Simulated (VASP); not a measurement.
# Vibrations of GaGeTe at several levels of theory, part 2 of 3

Aim: the vibrations of GaGeTe at the zone centre, at several levels of theory. The starting structure is a computed structure from the Materials Project.

VASP 6.6.1.

### 2. Modes with LDA (continued)

Level of this step: LDA; plane waves and PAW (Te, Ge_d, Ga_d) (VASP).

From OUTCAR (step 2):

```text
ion  position               nearest neighbor table
   1  0.762  0.881  0.643-   6 2.64   6 2.64   6 2.64
   2  0.238  0.119  0.357-   5 2.64   5 2.64   5 2.64
   3  0.356  0.678  0.035-   5 2.41   4 2.45   4 2.45   4 2.45
   4  0.644  0.322  0.965-   6 2.41   3 2.45   3 2.45   3 2.45
   5  0.498  0.749  0.247-   3 2.41   2 2.64   2 2.64   2 2.64
   6  0.502  0.251  0.753-   4 2.41   1 2.64   1 2.64   1 2.64

  LATTYP: Found a trigonal (rhomboedric) cell.
 ALAT       =    11.5781223072
 COS(alpha) =     0.9396945449

 Subroutine GETGRP returns: Found 12 space group operations
 (whereof 12 operations were pure point group operations)

The static configuration has the point symmetry D_3d.

 Found     32 irreducible k-points:

   k-points           NKPTS =     32   k-points in BZ     NKDIM =     32   number of bands    NBANDS=     40

   dimension x,y,z NGX =    28 NGY =   28 NGZ =   80
   dimension x,y,z NGXF=    56 NGYF=   56 NGZF=  160

   ENCUT  =  450.0 eV  33.07 Ry    5.75 a.u.   6.95  6.95 20.03*2*pi/ulx,y,z

   NELECT =      66.0000    total number of electrons

 k-points in reciprocal lattice and weights: Automatic mesh
   0.00000000  0.00000000  0.00000000       0.005
   0.16666667  0.00000000 -0.00000000       0.028
   0.33333333  0.00000000 -0.00000000       0.028
   0.50000000  0.00000000  0.00000000       0.014
   0.00000000  0.16666667 -0.00000000       0.028
   0.16666667  0.16666667 -0.00000000       0.056
   0.33333333  0.16666667 -0.00000000       0.056
   0.00000000  0.33333333 -0.00000000       0.028
   0.16666667  0.33333333 -0.00000000       0.056
[...]
0.16666667  0.16666667  0.33333333       0.028
   0.00000000  0.00000000  0.50000000       0.005

 average (electrostatic) potential at core
       1 -90.5007       2 -90.4722       3 -75.0660       4 -75.0639       5 -66.8799
       6 -66.8975

 E-fermi :   5.2144

 k-point     1 :       0.0000    0.0000    0.0000
  band No.  band energies     occupation
    ...
     29       3.7181      2.00000
     30       3.8914      2.00000
     31       3.8914      2.00000
     32       4.2521      2.00000
     33       4.2521      2.00000
     34       5.4080      0.00000
     35       6.4157      0.00000
     36       6.5922      0.00000
     37       7.5635      0.00000
     38       7.5635      0.00000
    ...

 k-point     2 :       0.1667    0.0000   -0.0000
  band No.  band energies     occupation
    ...
     29       3.0602      2.00000
     30       3.3610      2.00000
     31       3.4353      2.00000
     32       3.8303      2.00000
     33       4.1110      2.00000
     34       6.4857      0.00000
     35       6.6821      0.00000
     36       7.2062      0.00000
     37       7.6408      0.00000
     38       8.1799      0.00000
    ...

 k-point     3 :       0.3333    0.0000   -0.0000
  band No.  band energies     occupation
    ...
     29       2.3250      2.00000
     30       2.7904      2.00000
     31       2.8003      2.00000
     32       3.1570      2.00000
     33       3.4692      2.00000
     34       5.5029      0.00000
     35       6.2541      0.00000
     36       6.8440      0.00000
     37       7.4377      0.00000
     38       8.2042      0.00000
    ...

  Total       -0.1155439     -0.1155439      0.1248228      0.0000000      0.0000000      0.0000000
  in kB       -1.1655651     -1.1655651      1.2591669      0.0000000      0.0000000      0.0000000
  external PRESSURE =      -0.3573211 kB  Pullay stress =       0.0000000 kB

  energy-cutoff  :      450.00
  volume of cell :      158.83
      direct lattice vectors                 reciprocal lattice vectors
    -4.020975533  0.000000000  0.000000000    -0.248695868 -0.143584626  0.058773433
     2.010487766 -3.482266959  0.000000000     0.000000000 -0.287169253  0.029386716
     2.010487766  1.160755653 11.342993494     0.000000000  0.000000000  0.088160149

 POSITION                                       TOTAL-FORCE (eV/Angst)
 -----------------------------------------------------------------------------------
      0.00000     -2.32151      7.28951        -0.000000     -0.000000     -0.002323
     -0.00000     -0.00000      4.05348        -0.000000     -0.000000     -0.091351
      0.00000     -2.32151      0.39165        -0.000000     -0.000000     -0.102455
     -0.00000     -0.00000     10.95134        -0.000000     -0.000000     -0.008444
     -0.00000     -2.32151      2.78329         0.000000      0.000000      0.202736
      0.00000     -0.00000      8.54470         0.000000      0.000000      0.001837
 -----------------------------------------------------------------------------------
    total drift:                                0.000055      0.000032      0.000298

  FREE ENERGIE OF THE ION-ELECTRON SYSTEM (eV)
  ---------------------------------------------------
  free  energy   TOTEN  =       -26.3773590780 eV

  energy  without entropy=      -26.3771813773  energy(sigma->0) =      -26.37727023

 Eigenvectors and eigenvalues of the dynamical matrix
 ----------------------------------------------------

   1 f  =    8.550276 THz    53.722965 2PiTHz  285.206492 cm-1    35.361082 meV
             X         Y         Z           dx          dy          dz
      0.000000 -2.321511  7.289509     0.000000    0.000000   -0.128499
     -0.000000 -0.000000  4.053485    -0.000000   -0.000000    0.128499
      0.000000 -2.321511  0.391650     0.000000    0.000000    0.504941
     -0.000000 -0.000000 10.951344    -0.000000   -0.000000   -0.504941
     -0.000000 -2.321511  2.798293    -0.000000   -0.000000   -0.478040
      0.000000 -0.000000  8.544700     0.000000    0.000000    0.478040

   2 f  =    8.363715 THz    52.550773 2PiTHz  278.983514 cm-1    34.589532 meV
             X         Y         Z           dx          dy          dz
      0.000000 -2.321511  7.289509    -0.007997    0.019243   -0.000000
     -0.000000 -0.000000  4.053485     0.007997   -0.019243    0.000000
      0.000000 -2.321511  0.391650    -0.271246    0.652674    0.000000
     -0.000000 -0.000000 10.951344     0.271246   -0.652674   -0.000000
     -0.000000 -2.321511  2.798293    -0.001060    0.002550   -0.000000
      0.000000 -0.000000  8.544700     0.001060   -0.002550    0.000000

   3 f  =    8.363715 THz    52.550773 2PiTHz  278.983514 cm-1    34.589532 meV
             X         Y         Z           dx          dy          dz
      0.000000 -2.321511  7.289509    -0.019243   -0.007997   -0.000000
     -0.000000 -0.000000  4.053485     0.019243    0.007997    0.000000
      0.000000 -2.321511  0.391650    -0.652674   -0.271246    0.000000
     -0.000000 -0.000000 10.951344     0.652674    0.271246   -0.000000
     -0.000000 -2.321511  2.798293    -0.002550   -0.001060   -0.000000
      0.000000 -0.000000  8.544700     0.002550    0.001060    0.000000

   4 f  =    8.146345 THz    51.184997 2PiTHz  271.732827 cm-1    33.690562 meV
             X         Y         Z           dx          dy          dz
      0.000000 -2.321511  7.289509     0.000000    0.000000    0.173472
     -0.000000 -0.000000  4.053485     0.000000    0.000000    0.173472
      0.000000 -2.321511  0.391650     0.000000    0.000000    0.348567
     -0.000000 -0.000000 10.951344     0.000000    0.000000    0.348567
     -0.000000 -2.321511  2.798293    -0.000000   -0.000000   -0.590262
      0.000000 -0.000000  8.544700    -0.000000   -0.000000   -0.590262

   5 f  =    5.930227 THz    37.260713 2PiTHz  197.811069 cm-1    24.525436 meV
             X         Y         Z           dx          dy          dz
      0.000000 -2.321511  7.289509    -0.000000   -0.000000   -0.307867
     -0.000000 -0.000000  4.053485     0.000000    0.000000    0.307867
      0.000000 -2.321511  0.391650     0.000000    0.000000   -0.477203
     -0.000000 -0.000000 10.951344    -0.000000   -0.000000    0.477203
     -0.000000 -2.321511  2.798293    -0.000000   -0.000000   -0.421301
      0.000000 -0.000000  8.544700     0.000000    0.000000    0.421301

   6 f  =    5.416414 THz    34.032332 2PiTHz  180.672118 cm-1    22.400478 meV
             X         Y         Z           dx          dy          dz
      0.000000 -2.321511  7.289509    -0.160985    0.387361   -0.000000
     -0.000000 -0.000000  4.053485    -0.160985    0.387361   -0.000000
      0.000000 -2.321511  0.391650    -0.001375    0.003308    0.000000
     -0.000000 -0.000000 10.951344    -0.001375    0.003308    0.000000
     -0.000000 -2.321511  2.798293     0.218453   -0.525643   -0.000000
      0.000000 -0.000000  8.544700     0.218453   -0.525643   -0.000000

   7 f  =    5.416414 THz    34.032332 2PiTHz  180.672118 cm-1    22.400478 meV
             X         Y         Z           dx          dy          dz
      0.000000 -2.321511  7.289509     0.387361    0.160985    0.000000
     -0.000000 -0.000000  4.053485     0.387361    0.160985    0.000000
      0.000000 -2.321511  0.391650     0.003308    0.001375   -0.000000
     -0.000000 -0.000000 10.951344     0.003308    0.001375   -0.000000
     -0.000000 -2.321511  2.798293    -0.525643   -0.218453    0.000000
      0.000000 -0.000000  8.544700    -0.525643   -0.218453    0.000000

   8 f  =    5.411210 THz    33.999634 2PiTHz  180.498531 cm-1    22.378956 meV
             X         Y         Z           dx          dy          dz
      0.000000 -2.321511  7.289509     0.161111   -0.387670   -0.000000
     -0.000000 -0.000000  4.053485    -0.161111    0.387670    0.000000
      0.000000 -2.321511  0.391650    -0.005603    0.013482   -0.000000
     -0.000000 -0.000000 10.951344     0.005603   -0.013482    0.000000
     -0.000000 -2.321511  2.798293     0.218290   -0.525254   -0.000000
      0.000000 -0.000000  8.544700    -0.218290    0.525254    0.000000

   9 f  =    5.411210 THz    33.999634 2PiTHz  180.498531 cm-1    22.378956 meV
             X         Y         Z           dx          dy          dz
      0.000000 -2.321511  7.289509     0.387670    0.161111   -0.000000
     -0.000000 -0.000000  4.053485    -0.387670   -0.161111    0.000000
      0.000000 -2.321511  0.391650    -0.013482   -0.005603   -0.000000
     -0.000000 -0.000000 10.951344     0.013482    0.005603    0.000000
     -0.000000 -2.321511  2.798293     0.525254    0.218290   -0.000000
      0.000000 -0.000000  8.544700    -0.525254   -0.218290    0.000000

  10 f  =    4.220731 THz    26.519633 2PiTHz  140.788419 cm-1    17.455531 meV
             X         Y         Z           dx          dy          dz
      0.000000 -2.321511  7.289509     0.000000    0.000000   -0.483225
     -0.000000 -0.000000  4.053485     0.000000    0.000000   -0.483225
      0.000000 -2.321511  0.391650     0.000000    0.000000    0.494039
     -0.000000 -0.000000 10.951344     0.000000    0.000000    0.494039
     -0.000000 -2.321511  2.798293    -0.000000   -0.000000    0.149729
      0.000000 -0.000000  8.544700    -0.000000   -0.000000    0.149729

  11 f  =    2.313578 THz    14.536638 2PiTHz   77.172649 cm-1     9.568185 meV
             X         Y         Z           dx          dy          dz
      0.000000 -2.321511  7.289509     0.000000    0.000000    0.623463
     -0.000000 -0.000000  4.053485    -0.000000   -0.000000   -0.623463
      0.000000 -2.321511  0.391650    -0.000000   -0.000000   -0.131573
     -0.000000 -0.000000 10.951344     0.000000    0.000000    0.131573
     -0.000000 -2.321511  2.798293    -0.000000   -0.000000   -0.306566
      0.000000 -0.000000  8.544700     0.000000    0.000000    0.306566

  12 f  =    1.603702 THz    10.076356 2PiTHz   53.493735 cm-1     6.632375 meV
             X         Y         Z           dx          dy          dz
      0.000000 -2.321511  7.289509     0.112497   -0.270682   -0.000000
     -0.000000 -0.000000  4.053485     0.112497   -0.270682   -0.000000
      0.000000 -2.321511  0.391650    -0.233144    0.560976    0.000000
     -0.000000 -0.000000 10.951344    -0.233144    0.560976    0.000000
     -0.000000 -2.321511  2.798293     0.081435   -0.195943   -0.000000
      0.000000 -0.000000  8.544700     0.081435   -0.195943   -0.000000

  13 f  =    1.603702 THz    10.076356 2PiTHz   53.493735 cm-1     6.632375 meV
             X         Y         Z           dx          dy          dz
      0.000000 -2.321511  7.289509    -0.270682   -0.112497    0.000000
     -0.000000 -0.000000  4.053485    -0.270682   -0.112497    0.000000
      0.000000 -2.321511  0.391650     0.560976    0.233144   -0.000000
     -0.000000 -0.000000 10.951344     0.560976    0.233144   -0.000000
     -0.000000 -2.321511  2.798293    -0.195943   -0.081435    0.000000
      0.000000 -0.000000  8.544700    -0.195943   -0.081435    0.000000
    [... 42 further lines ...]
     -0.000000 -0.000000 10.951344    -0.206607    0.297069    0.000000
     -0.000000 -2.321511  2.798293    -0.206620    0.297087    0.000000
      0.000000 -0.000000  8.544700    -0.206620    0.297087    0.000000

 ELASTIC MODULI CONTR FROM IONIC RELAXATION (kBar)
 Direction    XX          YY          ZZ          XY          YZ          ZX
 --------------------------------------------------------------------------------
 XX        -317.1086    -76.3011    -79.1013      0.0000    177.9275     -0.0000
 YY         -76.3011   -317.1086    -79.1013      0.0000   -177.9275      0.0000
 ZZ         -79.1013    -79.1013   -785.7837      0.0000     -0.0000     -0.0000
 XY           0.0000      0.0000      0.0000   -120.4038      0.0000    177.9274
 YZ         177.9275   -177.9275     -0.0000      0.0000   -291.0806      0.0000
 ZX          -0.0000      0.0000     -0.0000    177.9274      0.0000   -291.0803
 --------------------------------------------------------------------------------

 total charge
# of ion       s       p       d       tot
------------------------------------------
    1        1.386   2.016   0.034   3.436
    2        1.386   2.016   0.034   3.436
    3        1.136   1.281  10.020  12.437
    4        1.136   1.281  10.020  12.437
    5        0.930   0.762   9.981  11.673
    6        0.930   0.762   9.981  11.673
--------------------------------------------------
tot          6.905   8.119  40.068  55.093

[... 3 further parts left out ...]
```

The last energy, forces, stress and levels in OUTCAR belong to the last displaced cell, not to the cell of POSCAR. The run shows no gap at this level; if that holds and bands cross the Fermi level widely, this k-mesh is coarse for it.

LDA: the zone-centre modes are A1g (3) 285.2, Eg (2) 279.0, A2u (2) 271.7, A1g (2) 197.8, A2u (1) 140.8, A1g (1) 77.2, Eu 53.5, Eg (1) 40.0 cm⁻¹ (levels within 1 cm⁻¹ of another are left out).

### 3. Modes with LDA at the given cell

The atoms were first relaxed in the fixed cell, in a run that isn't shown.

Contents of INCAR:

```
SYSTEM = GaGeTe
PREC = Accurate
ENCUT = 450
EDIFF = 1E-08
NELM = 100
ISMEAR = 0
SIGMA = 0.03
LREAL = .FALSE.
ALGO = Normal
GGA = CA
NBANDS = 40
LORBIT = 11
LWAVE = .FALSE.
LCHARG = .FALSE.
KPAR = 8
IBRION = 6
NFREE = 2
POTIM = 0.015
NSW = 1
ISIF = 2
```

Contents of POSCAR:

```
GaGeTe
1.0
   -4.0721650926      0.0000000000      0.0000000000
    2.0360825463     -3.5265984186      0.0000000000
    2.0360825463      1.1755328062     12.0049082522
Te Ge Ga
2 2 2
Direct
    0.7749809517      0.8874904758      0.6624714275
    0.2250190483      0.1125095242      0.3375285725
    0.3550309422      0.6775154711      0.0325464132
    0.6449690578      0.3224845289      0.9674535868
    0.4895189163      0.7447594581      0.2342783744
    0.5104810837      0.2552405419      0.7657216256
```

Contents of KPOINTS:

```
Automatic mesh
0
Gamma
6 6 6
0 0 0
```

The projector-augmented-wave data sets are Te, Ge_d and Ga_d (LDA family, release 64).

Launch:

```sh
$ mpirun -np 8 vasp_std
```

The log of the run:

```text
[banner, memory and clock lines left out]
running    8 mpi-ranks, on    1 nodes
[...]
[... a notice as in an earlier step ...]

 LDA part: xc-table for (Slater(with rela. corr.)+CA(PZ))
 , standard interpolation
 POSCAR, INCAR and KPOINTS ok, starting setup
[...]
entering main loop
       N       E                     dE             d eps       ncg     rms          rms(c)
DAV:   1     0.591970608145E+03    0.59197E+03   -0.29351E+04  3016   0.275E+03
DAV:   2     0.859508414808E+02   -0.50602E+03   -0.48878E+03  2608   0.797E+02
DAV:   3    -0.200556780558E+02   -0.10601E+03   -0.10384E+03  2968   0.201E+02
DAV:   4    -0.265929492050E+02   -0.65373E+01   -0.65135E+01  3096   0.583E+01
[...]
DAV:  17    -0.263088953922E+02   -0.28271E-07   -0.12652E-07  3192   0.215E-03    0.420E-03
DAV:  18    -0.263088953748E+02    0.17380E-07   -0.60255E-08  3152   0.239E-03    0.153E-04
DAV:  19    -0.263088953761E+02   -0.12787E-08   -0.76047E-09  1752   0.465E-04
   1 F= -.26308895E+02 E0= -.26308892E+02  d E =-.602186E-05
[... from here on, the cycles between the ionic steps are left out ...]
   2 F= -.26308293E+02 E0= -.26308290E+02  d E =-.603099E-05
   3 F= -.26308293E+02 E0= -.26308290E+02  d E =-.603158E-05
   4 F= -.26308184E+02 E0= -.26308182E+02  d E =-.476963E-05
   5 F= -.26308224E+02 E0= -.26308220E+02  d E =-.741946E-05
   6 F= -.26307791E+02 E0= -.26307788E+02  d E =-.615050E-05
   7 F= -.26307780E+02 E0= -.26307777E+02  d E =-.614491E-05
   8 F= -.26307537E+02 E0= -.26307537E+02  d E =-.103219E-06
   9 F= -.26307588E+02 E0= -.26307554E+02  d E =-.690571E-04
  10 F= -.26308293E+02 E0= -.26308290E+02  d E =-.605885E-05
  11 F= -.26308302E+02 E0= -.26308299E+02  d E =-.605567E-05
  12 F= -.26307460E+02 E0= -.26307455E+02  d E =-.927309E-05
  13 F= -.26307437E+02 E0= -.26307435E+02  d E =-.376592E-05
 Finite differences progress:
  Degree of freedom:   6/  6
  Displacement:        2/  2
  Total:              12/ 12
```

Elapsed: 8.3 min, on 8 MPI ranks of Intel Xeon Platinum 8259CL at 2.50GHz (Skylake/Cascade Lake), shared host; peak memory 7.5 GiB; 66 min of CPU time.

From OUTCAR (step 3):

```text
  Total       -2.0104325     -2.0104325     -1.2023265      0.0000000      0.0000000      0.0000000
  in kB      -18.6835697    -18.6835697    -11.1735915      0.0000000      0.0000000      0.0000000
  external PRESSURE =     -16.1802436 kB  Pullay stress =       0.0000000 kB

 POSITION                                       TOTAL-FORCE (eV/Angst)
 -----------------------------------------------------------------------------------
     -0.00000     -2.35107      7.95291         0.000000     -0.000000     -0.000669
      0.00000     -0.00000      4.05200        -0.000000      0.000000     -0.089202
     -0.00000     -2.35107      0.39072        -0.000000      0.000000     -0.098415
      0.00000      0.00000     11.61419         0.000000      0.000000     -0.007036
     -0.00000     -2.35107      2.79749         0.000000     -0.000000      0.195782
      0.00000     -0.00000      9.19242         0.000000     -0.000000     -0.000460
 -----------------------------------------------------------------------------------
    total drift:                               -0.000009     -0.000005      0.000570

  FREE ENERGIE OF THE ION-ELECTRON SYSTEM (eV)
  ---------------------------------------------------
  free  energy   TOTEN  =       -26.3074367919 eV

  energy  without entropy=      -26.3074330260  energy(sigma->0) =      -26.30743491

[... 1 part as in an earlier step ...]

[... 2 further parts left out ...]
[key lines of the parts left out:]
E-fermi :   4.1825
```

The last energy, forces and stress in OUTCAR belong to the last displaced cell, not to that of POSCAR.

With LDA at the given cell the compared modes are at the top A1g (3) 285.4, Eg (2) 268.3 cm⁻¹, at the bottom Eu 53.3, Eg (1) 37.7 cm⁻¹, with 4 more of the listed ones between; the largest shift among the levels compared is -10.7 cm⁻¹, in Eg (2), from LDA.

[end of part 2 of 3]

[Lines on the potential files, build, host, timing and source positions are cut from VASP's logs without a mark.]

[Logs are printed without paths, hosts, clocks, repeated set-up lines and the standing remarks that a program may print on its own settings, such as how far it seeks lower states.]

[Hosts, paths, dates, database ids (printed as entryN), source tags and the programs' standing remarks are cut or masked in the printed files.]
